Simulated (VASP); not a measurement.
# HfB2 with and without spin-orbit coupling, part 3 of 4

What does spin-orbit coupling change in HfB2, and what does it cost? All runs use PBE. Left out of this account: 1 further run (self-consistent run: a reference on another mesh). The start is a cell from a database of measured crystal structures.

VASP 6.6.1, plane waves and PAW; the level of theory is named at each step.

So far. Step 3 (Band structure (PBE + SOC)): Of the bands kept, 4 cross the Fermi level on this path (spinor bands, one electron each). Step 4 (Density of states (PBE)): Of the states within 0.3 eV of the Fermi level, the largest shares in the PAW spheres are Hf d 50 % and B p 16 %. The rest lies in smaller channels or between the spheres.

**5. Density of states (PBE + SOC)**

This step: PBE, spin-orbit coupling; plane waves and PAW (Hf_pv, B) (VASP 6.6.1).

Here the states are counted by energy and projected on the atoms.

INCAR reads:

```
SYSTEM = HfB2
PREC = Accurate
ENCUT = 420
EDIFF = 1E-06
NELM = 100
ISMEAR = -5
SIGMA = 0.05
LREAL = .FALSE.
ALGO = Normal
GGA = PE
LNONCOLLINEAR = .TRUE.
MAGMOM = 0 0 0 0 0 0 0 0 0
NBANDS = 28
GGA_COMPAT = .FALSE.
LASPH = .TRUE.
LSORBIT = .TRUE.
LMAXMIX = 4
LORBIT = 11
LWAVE = .FALSE.
LCHARG = .FALSE.
KPAR = 4
NEDOS = 2001
```

POSCAR reads:

```
HfB2
1.0
    3.1400000000      0.0000000000      0.0000000000
   -1.5700000000      2.7193197679      0.0000000000
    0.0000000000      0.0000000000      3.4800000000
Hf B
1 2
Direct
    0.0000000000      0.0000000000      0.0000000000
    0.3333333333      0.6666666667      0.5000000000
    0.6666666667      0.3333333333      0.5000000000
```

KPOINTS reads:

```
Automatic mesh
0
Gamma
10 10 8
0 0 0
```

Potentials, in the order of the species: Hf_pv and B (PBE family, release 64).

On the command line:

```
> mpirun -np 4 vasp_ncl
```

Output:

```text
[... set-up lines as in an earlier step ...]
 entering main loop
       N       E                     dE             d eps       ncg     rms          rms(c)
DAV:   1     0.397763045221E+02    0.39776E+02   -0.69448E+03  3928   0.928E+02
DAV:   2    -0.269820225742E+02   -0.66758E+02   -0.62912E+02  4624   0.248E+02
DAV:   3    -0.294272726852E+02   -0.24453E+01   -0.24134E+01  5268   0.361E+01
DAV:   4    -0.294448054797E+02   -0.17533E-01   -0.17464E-01  4916   0.329E+00
DAV:   5    -0.294449370877E+02   -0.13161E-03   -0.13308E-03  4836   0.264E-01    0.585E+01
DAV:   6    -0.271624408568E+02    0.22825E+01   -0.34698E+00  4684   0.130E+01    0.406E+01
DAV:   7    -0.270868290574E+02    0.75612E-01   -0.10500E+00  4840   0.720E+00    0.208E+01
DAV:   8    -0.270765304880E+02    0.10299E-01   -0.42298E-02  4724   0.141E+00    0.492E+00
DAV:   9    -0.270574144512E+02    0.19116E-01   -0.71930E-02  4604   0.199E+00    0.913E-01
DAV:  10    -0.270560026664E+02    0.14118E-02   -0.79236E-03  4524   0.664E-01    0.345E-01
DAV:  11    -0.270559828465E+02    0.19820E-04   -0.16824E-04  4744   0.110E-01    0.208E-01
DAV:  12    -0.270560063504E+02   -0.23504E-04   -0.63066E-05  4616   0.580E-02    0.179E-02
DAV:  13    -0.270560017416E+02    0.46088E-05   -0.40000E-06  4580   0.157E-02    0.204E-02
DAV:  14    -0.270560009642E+02    0.77738E-06   -0.37470E-07  2372   0.474E-03
   1 F= -.27056001E+02 E0= -.27056001E+02  d E =0.000000E+00  mag=    -0.0000     0.0000    -0.0000
 [... a notice as in an earlier step ...]
```

Elapsed: 21 s, on 4 MPI ranks of Intel Xeon 6975P-C (Granite Rapids), shared host; peak memory 0.92 GiB; 77 s of CPU time.

Parts of OUTCAR (step 5):

```text
   NELECT =      16.0000    total number of electrons

 E-fermi :   7.8139

 k-point     1 :       0.0000    0.0000    0.0000
  band No.  band energies     occupation
    ...
     12       4.7158      1.00000
     13       4.8151      1.00000
     14       4.8151      1.00000
     15       4.9013      1.00000
     16       4.9013      1.00000
     17      11.5491      0.00000
     18      11.5491      0.00000
     19      11.7133      0.00000
     20      11.7133      0.00000
     21      12.2563      0.00000
    ...

  Total        0.1527833      0.1527833      0.2663817      0.0000000      0.0000000     -0.0000000
  in kB        8.2379135      8.2379135     14.3630197      0.0000000      0.0000000     -0.0000000
  external PRESSURE =      10.2796156 kB  Pullay stress =       0.0000000 kB

 POSITION                                       TOTAL-FORCE (eV/Angst)
 -----------------------------------------------------------------------------------
      0.00000      0.00000      0.00000         0.000000     -0.000000      0.000000
     -0.00000      1.81288      1.74000        -0.000000      0.000000      0.000000
      1.57000      0.90644      1.74000         0.000000     -0.000000     -0.000000
 -----------------------------------------------------------------------------------
    total drift:                               -0.000000      0.000000     -0.000000

  FREE ENERGIE OF THE ION-ELECTRON SYSTEM (eV)
  ---------------------------------------------------
  free  energy   TOTEN  =       -27.0560009642 eV

  energy  without entropy=      -27.0560009642  energy(sigma->0) =      -27.05600096

 Spin-Orbit-Coupling matrix elements
 Ion:    1  E_soc:     -1.3163755
 Ion:    2  E_soc:     -0.0000610
 Ion:    3  E_soc:     -0.0000610

 magnetization (x)
# of ion       s       p       d       tot
------------------------------------------
    1       -0.000  -0.000  -0.000  -0.000
    2       -0.000   0.000   0.000  -0.000
    3       -0.000   0.000   0.000  -0.000
--------------------------------------------------
tot         -0.000  -0.000  -0.000  -0.000

 magnetization (y)
# of ion       s       p       d       tot
------------------------------------------
    1        0.000   0.000   0.000   0.000
    2        0.000   0.000   0.000   0.000
    3        0.000   0.000   0.000   0.000
--------------------------------------------------
tot          0.000   0.000   0.000   0.000

 magnetization (z)
# of ion       s       p       d       tot
------------------------------------------
    1        0.000  -0.000  -0.000   0.000
    2        0.000   0.000   0.000   0.000
    3        0.000   0.000   0.000   0.000
--------------------------------------------------
tot          0.000  -0.000  -0.000   0.000

[... 8 parts as in an earlier step ...]

[... 9 further parts left out ...]
```

This step gave:

| Item | Value |
| --- | --- |
| bands | 28 |
| free energy (TOTEN) | -27.06 eV |
| Fermi energy | 7.814 eV |
| pressure | 1.028 GPa |
| DOS at the Fermi level | 0.2422 states/eV/cell |

On-site spin-orbit energy by atom:

```tsv
atom	on-site spin-orbit energy (eV)
Hf1	-1.32
B2	0.00
B3	0.00
```

The density of states has structure finer than the step of the table below, so its rows give means over 0.5 eV, whole bins alone (the curve runs from -12.0 to 1.63 eV). Peaks (eV: height): total -10.40: 0.956, -5.44: 1.35, -3.86: 3.21, -3.04: 2.12; Hf d -10.40: 0.101, -3.86: 0.669, -3.04: 0.526, 1.33: 0.526; B p -5.44: 0.501, -3.86: 1.15, -3.04: 0.620; Hf p -11.45: 0.0603, -5.44: 0.102, -3.86: 0.345, -3.04: 0.311; B s -10.40: 0.387, -9.20: 0.112, -8.15: 0.210.

States under -12.0 eV and over 1.6 eV are left out. The density of states by energy, zero at the Fermi level; means over each step; values in states/eV/cell:

```tsv
energy (eV)	total	Hf d	B p	Hf p	B s	Hf s
-11.5	0.591	0.0190	0.0290	0.0531	0.262	0.0312
-11.0	0.692	0.0426	0.0487	0.0523	0.295	0.0260
-10.5	0.839	0.0820	0.0763	0.0419	0.340	0.0227
-10.0	0.670	0.0650	0.0801	0.0323	0.250	0.0204
-9.5	0.260	0.0220	0.0349	0.0164	0.0948	0.00718
-9.0	0.191	0.0123	0.0320	0.0157	0.0630	0.00578
-8.5	0.632	0.0585	0.127	0.0386	0.188	0.0148
-8.0	0.737	0.0672	0.166	0.0465	0.193	0.0229
-7.5	0.608	0.0593	0.152	0.0347	0.127	0.0297
-7.0	0.649	0.0692	0.175	0.0348	0.102	0.0434
-6.5	0.762	0.0837	0.222	0.0436	0.0811	0.0632
-6.0	0.681	0.0799	0.242	0.0451	0.0518	0.0341
-5.5	1.14	0.140	0.433	0.0855	0.0564	0.0507
-5.0	1.06	0.158	0.409	0.0637	0.0518	0.0340
-4.5	1.44	0.250	0.528	0.118	0.0432	0.0383
-4.0	2.10	0.412	0.750	0.224	0.0229	0.0301
-3.5	1.48	0.304	0.555	0.143	0.0123	0.00833
-3.0	1.52	0.391	0.451	0.195	0.00706	0.00259
-2.5	1.04	0.408	0.222	0.0570	0.00432	0.00381
-2.0	0.892	0.400	0.155	0.0264	0.00273	0.00540
-1.5	0.638	0.303	0.103	0.0136	0.00114	0.00328
-1.0	0.301	0.151	0.0446	0.00529	5.0e-4	0.00105
-0.5	0.142	0.0778	0.0169	0.00190	3.1e-4	1.6e-4
0.0	0.191	0.0969	0.0300	0.00253	4.9e-4	7.1e-4
0.5	0.431	0.202	0.0805	0.00752	0.00219	0.00188
1.0	0.848	0.388	0.159	0.0194	0.0118	0.00437
```

The DOS at the Fermi level goes from 0.191 to 0.242 states/eV/cell, a number that is sensitive to the mesh. The run took 3.5 times the core time, with 28 spinor bands against 21. Of the states within 0.3 eV of the Fermi level, the largest shares in the PAW spheres are Hf d 51 % and B p 16 %. The rest lies in smaller channels or between the spheres.

**6. Full relaxation (PBE)**

This step: PBE; plane waves and PAW (Hf_pv, B) (VASP 6.6.1).

Last, the cell itself: ISIF = 3 frees volume, shape and positions, first without the coupling.

INCAR reads:

```
SYSTEM = HfB2
PREC = Accurate
ENCUT = 420
EDIFF = 1E-06
NELM = 100
ISMEAR = -1
SIGMA = 0.05
LREAL = .FALSE.
ALGO = Normal
GGA = PE
NBANDS = 14
LASPH = .TRUE.
LORBIT = 11
LWAVE = .FALSE.
LCHARG = .FALSE.
KPAR = 4
IBRION = 2
NSW = 60
ISIF = 3
EDIFFG = -0.01
```

POSCAR is that of step 5.

KPOINTS is that of step 5.

On the command line:

```
> mpirun -np 4 vasp_std
```

Output:

```text
[... set-up lines as in an earlier step ...]
 entering main loop
       N       E                     dE             d eps       ncg     rms          rms(c)
DAV:   1     0.214908288240E+02    0.21491E+02   -0.71872E+03  1960   0.917E+02
DAV:   2    -0.274488041560E+02   -0.48940E+02   -0.46288E+02  2540   0.203E+02
DAV:   3    -0.287653943370E+02   -0.13166E+01   -0.13117E+01  2560   0.255E+01
DAV:   4    -0.287712206426E+02   -0.58263E-02   -0.58250E-02  2290   0.209E+00
DAV:   5    -0.287712586827E+02   -0.38040E-04   -0.38041E-04  2560   0.146E-01    0.525E+01
DAV:   6    -0.265105076847E+02    0.22608E+01   -0.35906E+00  2380   0.129E+01    0.385E+01
DAV:   7    -0.264657094112E+02    0.44798E-01   -0.11732E+00  2434   0.761E+00    0.117E+01
DAV:   8    -0.264025312347E+02    0.63178E-01   -0.30197E-01  2320   0.398E+00    0.172E+00
DAV:   9    -0.263978558582E+02    0.46754E-02   -0.23628E-02  2326   0.121E+00    0.362E-01
DAV:  10    -0.263977222832E+02    0.13357E-03   -0.80800E-04  2374   0.233E-01    0.286E-01
DAV:  11    -0.263977285187E+02   -0.62355E-05   -0.58358E-05  2464   0.590E-02    0.122E-01
DAV:  12    -0.263977255838E+02    0.29349E-05   -0.40266E-06  2314   0.158E-02    0.153E-02
DAV:  13    -0.263977257202E+02   -0.13641E-06   -0.26837E-07  1172   0.437E-03
   1 F= -.26397726E+02 E0= -.26396431E+02  d E =-.263977E+02
 curvature:   0.00 expect dE= 0.000E+00 dE for cont linesearch  0.000E+00
 trial: gam= 0.00000 g(F)=  0.174E-50 g(S)=  0.195E-02 ort = 0.000E+00 (trialstep = 0.100E+01)
 search vector abs. value=  0.195E-02
 bond charge predicted
       N       E                     dE             d eps       ncg     rms          rms(c)
DAV:   1    -0.264010313033E+02   -0.33057E-02   -0.10086E-01  2008   0.270E+00    0.980E-01
DAV:   2    -0.263985230094E+02    0.25083E-02   -0.39675E-03  2068   0.561E-01    0.477E-01
DAV:   3    -0.263976772273E+02    0.84578E-03   -0.22182E-03  2242   0.373E-01    0.369E-01
DAV:   4    -0.263976767293E+02    0.49803E-06   -0.37581E-05  2404   0.568E-02    0.364E-01
DAV:   5    -0.263976543535E+02    0.22376E-04   -0.16918E-04  2434   0.875E-02    0.766E-02
DAV:   6    -0.263976413333E+02    0.13020E-04   -0.16237E-05  2314   0.321E-02    0.381E-02
DAV:   7    -0.263976386770E+02    0.26564E-05   -0.44358E-06  2518   0.166E-02    0.233E-02
DAV:   8    -0.263976384782E+02    0.19874E-06   -0.38598E-07  1004   0.524E-03
   2 F= -.26397638E+02 E0= -.26396354E+02  d E =0.872420E-04
[...]
3 F= -.26398186E+02 E0= -.26396896E+02  d E =-.459939E-03
 curvature:  -0.24 expect dE=-0.260E-04 dE for cont linesearch -0.134E-07
 trial: gam= 0.04951 g(F)=  0.245E-49 g(S)=  0.107E-03 ort = 0.104E-04 (trialstep = 0.895E+00)
 search vector abs. value=  0.113E-03
 bond charge predicted
       N       E                     dE             d eps       ncg     rms          rms(c)
DAV:   1    -0.263982859602E+02   -0.99343E-04   -0.45110E-03  2032   0.517E-01    0.712E-02
DAV:   2    -0.263982457203E+02    0.40240E-04   -0.60088E-05  2506   0.621E-02    0.314E-02
DAV:   3    -0.263982301974E+02    0.15523E-04   -0.15046E-05  2444   0.290E-02    0.104E-02
DAV:   4    -0.263982291301E+02    0.10673E-05   -0.14699E-06  1938   0.939E-03    0.720E-03
DAV:   5    -0.263982291677E+02   -0.37601E-07   -0.23310E-07  1004   0.378E-03
   4 F= -.26398229E+02 E0= -.26396950E+02  d E =-.435084E-04
 trial-energy change:   -0.000044  1 .order   -0.000045   -0.000096    0.000007
 step:   0.8367(harm=  0.8367)  dis= 0.00000  next Energy=   -26.398231 (dE=-0.449E-04)
 reached required accuracy - stopping structural energy minimisation
```

It took 14 s on 4 MPI ranks; peak memory 0.58 GiB.

OUTCAR, selected parts (step 6):

```text
   k-points           NKPTS =     70   k-points in BZ     NKDIM =     70   number of bands    NBANDS=     14

   NELECT =      16.0000    total number of electrons

 E-fermi :   7.5337

 k-point     1 :       0.0000    0.0000    0.0000
  band No.  band energies     occupation
    ...
      4      -6.0920      2.00000
      5       4.6308      2.00000
      6       4.7679      2.00000
      7       4.7679      2.00000
      8       4.8336      2.00000
      9      11.6453      0.00000
     10      11.6453      0.00000
     11      12.2521      0.00000
     12      12.2521      0.00000
     13      12.6352      0.00000
    ...

  Total        0.0051265      0.0051265     -0.0009718      0.0000000      0.0000000      0.0000000
  in kB        0.2752869      0.2752869     -0.0521824      0.0000000      0.0000000      0.0000000
  external PRESSURE =       0.1661305 kB  Pullay stress =       0.0000000 kB

 POSITION                                       TOTAL-FORCE (eV/Angst)
 -----------------------------------------------------------------------------------
     -1.57080      2.72071      0.00000        -0.000000     -0.000000     -0.000000
     -0.00000      1.81381      1.74535        -0.000000      0.000000     -0.000000
      1.57080      0.90690      1.74535         0.000000     -0.000000      0.000000
 -----------------------------------------------------------------------------------
    total drift:                               -0.000000      0.000000      0.000000

  FREE ENERGIE OF THE ION-ELECTRON SYSTEM (eV)
  ---------------------------------------------------
  free  energy   TOTEN  =       -26.3982291677 eV

  energy  without entropy=      -26.3956701963  energy(sigma->0) =      -26.39694968

 reached required accuracy - stopping structural energy minimisation

[... 6 parts as in an earlier step ...]

[... 10 further parts left out ...]
```

CONTCAR:

```
HfB2
   1.00000000000000
     3.1416084326193916    0.0000000000000000    0.0000000000000000
    -1.5708042163096958    2.7207127114086944    0.0000000000000000
     0.0000000000000000    0.0000000000000000    3.4907033061197512
  Hf              B
     1     2
Direct
     0.0000000000000000    1.0000000000000000    0.0000000000000000
     0.3333333332999970    0.6666666667000030    0.5000000000000000
     0.6666666667000030    0.3333333332999970    0.5000000000000000
```

The run keeps the 24 symmetry operations of its start, so it cannot find a distortion of lower symmetry.

The steps of the relaxation:

```tsv
step	energy less that of the first step (eV)	largest force (eV/Å)	pressure (GPa)	volume (Å³)
1	0.0000	0.0000	1.02	29.71
2	0.0001	0.0000	-1.24	29.99
3	-0.0005	0.0000	-0.08	29.84
4	-0.0005	0.0000	0.02	29.84
```

```tsv
conventional cell, symmetrised	before	after	change
a (Å)	3.140	3.142	+0.1 %
b (Å)	3.140	3.142	+0.1 %
c (Å)	3.480	3.491	+0.3 %
volume (Å³/atom)	9.90	9.95	+0.4 %
```

Final coordinates:

```xyz
3
Lattice="3.1416 0.0000 0.0000 -1.5708 2.7207 0.0000 0.0000 0.0000 3.4907" Properties=species:S:1:pos:R:3 pbc="T T T"
Hf    0.0000    0.0000    0.0000
B     0.0000    1.8138    1.7454
B     1.5708    0.9069    1.7454
```

Numbers from this step:

```yaml
bands: 14
free_energy_toten: -26.40 eV
energy_at_zero_smearing: -26.40 eV
fermi_energy: 7.534 eV
pressure: 0.01661 GPa
scf_cycles_over_all_ionic_steps: 34
```

It ends with forces that vanish by symmetry and a pressure of 0.02 GPa.

[end of part 3 of 4]

[Lines on the potential files, build, host, timing and source positions are cut from VASP's logs without a mark.]

[Logs are printed without paths, hosts, clocks, repeated set-up lines and the standing remarks that a program may print on its own settings, such as how far it seeks lower states.]

[Hosts, paths, dates, database ids (printed as entryN), source tags and the programs' standing remarks are cut or masked in the printed files.]

[A measured line is paired with the nearest computed mode of its activity, which favours agreement.]

[In band tables of VASP the shares of atoms and orbitals are scaled to a sum of 1 inside the atoms' spheres.]
